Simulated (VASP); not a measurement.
# BaO: NMR shieldings

Aim: NMR shielding tensors and field gradients of BaO. The cell has space group P6_3/mmc, a computed entry that need not be the common form of this compound. The start is a computed cell from the Materials Project.

Program: VASP 6.6.1. Level of theory: LDA; plane waves and PAW (Ba_sv_GW, O), in the first sound run; inputs show where later runs differ. Results are calculated unless marked as measured.

**1. The structure**

Symmetry: P6_3/mmc, No. 194, hexagonal system. The conventional cell has a = 3.819 Å, b = 3.819 Å, c = 6.654 Å, α = 90.00°, β = 90.00°, γ = 120.00°. Nearest to Ba lie 6 O at 2.76 Å. O has 6 Ba at 2.76 Å nearest. Farther neighbours and most contacts between anions are not listed.

**2. Ground state**

A ground-state run shows first whether the cell has a gap, which the next steps need; its size sets how fine their mesh has to be.

Contents of INCAR:

```
SYSTEM = BaO
PREC = Accurate
ENCUT = 520
EDIFF = 1E-07
NELM = 100
ISMEAR = 0
SIGMA = 0.01
LREAL = .FALSE.
ALGO = Normal
GGA = CA
NBANDS = 22
LORBIT = 11
LWAVE = .FALSE.
LCHARG = .FALSE.
KPAR = 4
```

Contents of POSCAR:

```
BaO
1.0
    3.8186334614      0.0000000000      0.0000000000
   -1.9093167307      3.3070335853      0.0000000000
    0.0000000000      0.0000000000      6.6541991900
Ba O
2 2
Direct
    0.6666666667      0.3333333333      0.7500000000
    0.3333333333      0.6666666667      0.2500000000
    0.0000000000      0.0000000000      0.0000000000
    0.0000000000      0.0000000000      0.5000000000
```

Contents of KPOINTS:

```
Automatic mesh
0
Gamma
6 6 3
0 0 0
```

Potentials, in the order of the species: Ba_sv_GW and O (PBE family, release 64).

Run with:

```bash
> mpirun -np 4 vasp_std
```

What it wrote:

```text
[banner, memory and clock lines left out]
running    4 mpi-ranks, on    1 nodes
 distrk:  each k-point on    1 cores,    4 groups
 distr:  one band on    1 cores,    1 groups

 POSCAR found type information on POSCAR BaO
 POSCAR found :  2 types and       4 ions
|                                                                             |
|               ----> ADVICE to this user running VASP <----                  |
|                                                                             |
|     You enforced a specific xc type in the INCAR file but a different       |
|     [... a line on the potential file left out ...]
|     I HOPE YOU KNOW WHAT YOU ARE DOING!                                     |
|                                                                             |

 LDA part: xc-table for (Slater(with rela. corr.)+CA(PZ))
 , standard interpolation
 POSCAR, INCAR and KPOINTS ok, starting setup
 FFT: planning ... GRIDC
 FFT: planning ... GRID_SOFT
 FFT: planning ... GRID
 WAVECAR not read
 entering main loop
       N       E                     dE             d eps       ncg     rms          rms(c)
DAV:   1     0.384175584856E+03    0.38418E+03   -0.12220E+04   616   0.142E+03
DAV:   2     0.171362390967E+02   -0.36704E+03   -0.35773E+03   936   0.496E+02
DAV:   3    -0.329997226457E+02   -0.50136E+02   -0.47260E+02  1112   0.199E+02
DAV:   4    -0.354501150264E+02   -0.24504E+01   -0.24391E+01  1008   0.563E+01
DAV:   5    -0.354884811358E+02   -0.38366E-01   -0.38326E-01  1016   0.884E+00    0.129E+01
DAV:   6    -0.294721155573E+02    0.60164E+01   -0.30078E+01   778   0.323E+01    0.646E+00
DAV:   7    -0.294715010989E+02    0.61446E-03   -0.61091E+00   932   0.185E+01    0.482E+00
DAV:   8    -0.293808672629E+02    0.90634E-01   -0.15792E-01   748   0.262E+00    0.280E+00
DAV:   9    -0.293159545767E+02    0.64913E-01   -0.16574E-01   824   0.314E+00    0.364E-01
DAV:  10    -0.293146619520E+02    0.12926E-02   -0.14583E-02   876   0.830E-01    0.139E-01
DAV:  11    -0.293148185284E+02   -0.15658E-03   -0.22774E-03   872   0.351E-01    0.859E-02
DAV:  12    -0.293147530042E+02    0.65524E-04   -0.22787E-04   844   0.118E-01    0.829E-03
DAV:  13    -0.293147576539E+02   -0.46497E-05   -0.48122E-05  1016   0.483E-02    0.189E-02
DAV:  14    -0.293147566465E+02    0.10074E-05   -0.15394E-05   892   0.242E-02    0.442E-03
DAV:  15    -0.293147564067E+02    0.23981E-06   -0.31679E-06   860   0.123E-02    0.172E-03
DAV:  16    -0.293147563791E+02    0.27565E-07   -0.19417E-07   648   0.335E-03
   1 F= -.29314756E+02 E0= -.29314756E+02  d E =-.685786E-20
```

Wall time 4.6 s (4 MPI ranks of Intel Xeon 6975P-C (Granite Rapids), shared host); peak memory 0.68 GiB.

Lines that name or quote the potential files are left out of all logs, and their timing lines are given in words.

Parts of OUTCAR (step 2):

```text
ion  position               nearest neighbor table
   1  0.667  0.333  0.750-
   2  0.333  0.667  0.250-
   3  0.000  0.000  0.000-
   4  0.000  0.000  0.500-

  LATTYP: Found a hexagonal cell.
 ALAT       =     3.8186334614
 C/A-ratio  =     1.7425603314

 Subroutine GETGRP returns: Found 24 space group operations
 (whereof 12 operations were pure point group operations)

The static configuration has the point symmetry D_3d.
 The point group associated with its full space group is D_6h.

 Found     14 irreducible k-points:

   k-points           NKPTS =     14   k-points in BZ     NKDIM =     14   number of bands    NBANDS=     22

   dimension x,y,z NGX =    28 NGY =   28 NGZ =   50
   dimension x,y,z NGXF=    56 NGYF=   56 NGZF=  100

   ENCUT  =  520.0 eV  38.22 Ry    6.18 a.u.   7.10  7.10 12.37*2*pi/ulx,y,z

   NELECT =      32.0000    total number of electrons

 k-points in reciprocal lattice and weights: Automatic mesh
   0.00000000  0.00000000  0.00000000       0.009
   0.16666667  0.00000000  0.00000000       0.056
   0.33333333  0.00000000  0.00000000       0.056
   0.50000000 -0.00000000  0.00000000       0.028
   0.16666667  0.16666667  0.00000000       0.056
   0.33333333  0.16666667  0.00000000       0.111
   0.33333333  0.33333333  0.00000000       0.019
   0.00000000  0.00000000  0.33333333       0.019
   0.16666667  0.00000000  0.33333333       0.111
[...]
0.33333333  0.16666667  0.33333333       0.222
   0.33333333  0.33333333  0.33333333       0.037

 average (electrostatic) potential at core
       1 -79.8341       2 -79.8341       3 -68.1993       4 -68.1993

 E-fermi :   4.1372

 k-point     1 :       0.0000    0.0000    0.0000
  band No.  band energies     occupation
    ...
     12       3.1304      2.00000
     13       3.1304      2.00000
     14       3.2054      2.00000
     15       3.2054      2.00000
     16       4.0767      2.00000
     17       7.0435      0.00000
     18       7.7728      0.00000
     19       8.2006      0.00000
     20       9.2618      0.00000
     21       9.2618      0.00000
    ...

 k-point     2 :       0.1667    0.0000    0.0000
  band No.  band energies     occupation
    ...
     12       2.8968      2.00000
     13       3.0619      2.00000
     14       3.2407      2.00000
     15       3.3265      2.00000
     16       3.9211      2.00000
     17       7.1154      0.00000
     18       8.0450      0.00000
     19       8.6887      0.00000
     20       9.8957      0.00000
     21      10.3446      0.00000
    ...

 k-point     3 :       0.3333    0.0000    0.0000
  band No.  band energies     occupation
    ...
     12       2.8027      2.00000
     13       3.0890      2.00000
     14       3.2409      2.00000
     15       3.6789      2.00000
     16       3.9472      2.00000
     17       6.7201      0.00000
     18       8.7510      0.00000
     19       9.4012      0.00000
     20      10.0434      0.00000
     21      11.1241      0.00000
    ...

  Total       -3.1287752     -3.1287752     -3.3368948     -0.0000000     -0.0000000      0.0000000
  in kB      -59.6544119    -59.6544119    -63.6224977     -0.0000000     -0.0000000      0.0000000
  external PRESSURE =     -60.9771072 kB  Pullay stress =       0.0000000 kB

  energy-cutoff  :      520.00
  volume of cell :       84.03
      direct lattice vectors                 reciprocal lattice vectors
     3.818633461  0.000000000  0.000000000     0.261873786  0.151192901  0.000000000
    -1.909316731  3.307033585  0.000000000     0.000000000  0.302385801  0.000000000
     0.000000000  0.000000000  6.654199190     0.000000000  0.000000000  0.150281044

 POSITION                                       TOTAL-FORCE (eV/Angst)
 -----------------------------------------------------------------------------------
      1.90932      1.10234      4.99065        -0.000000      0.000000      0.000000
     -0.00000      2.20469      1.66355         0.000000      0.000000      0.000000
      0.00000      0.00000      0.00000        -0.000000      0.000000      0.000000
      0.00000      0.00000      3.32710         0.000000      0.000000      0.000000
 -----------------------------------------------------------------------------------
    total drift:                               -0.000000      0.000000     -0.000000

  FREE ENERGIE OF THE ION-ELECTRON SYSTEM (eV)
  ---------------------------------------------------
  free  energy   TOTEN  =       -29.3147563791 eV

  energy  without entropy=      -29.3147563791  energy(sigma->0) =      -29.31475638

 total charge
# of ion       s       p       d       f       tot
--------------------------------------------------
    1        1.881   4.481   0.143   0.023   6.528
    2        1.881   4.481   0.143   0.023   6.528
    3        1.546   3.348   0.000   0.000   4.893
    4        1.546   3.348   0.000   0.000   4.893
--------------------------------------------------
tot          6.853  15.658   0.287   0.045  22.843

[... 3 further parts left out ...]
```

The gap is read on the k-mesh alone, so it is an upper bound where the band edges lie off the mesh. The PAW data sets were made with PBE, though LDA sets exist; this is a small mismatch.

A gap read on the k-mesh alone can miss the band edges.

This step gave:

| Quantity | Value |
| --- | --- |
| free energy (TOTEN) | -29.31 eV |
| Fermi energy | 4.137 eV |
| pressure | -6.098 GPa |
| gap on the k-mesh | 2.386 eV |
| least direct gap on the k-mesh | 2.425 eV |

The cell has a gap of 2.39 eV on this mesh and a pressure of -6.1 GPa, which holds the misfit of the given cell and coordinates with this functional, and any error of cutoff, mesh and data sets. Spin-orbit coupling is left out, which can shift or reorder these edges.

(Continued in part 2 of 3.)

[Lines on the potential files, build, host, timing and source positions are cut from VASP's logs without a mark.]

[Logs are printed without paths, hosts, clocks, repeated set-up lines and the standing remarks that a program may print on its own settings, such as how far it seeks lower states.]

[Hosts, paths, dates, database ids (printed as entryN), source tags and the programs' standing remarks are cut or masked in the printed files.]
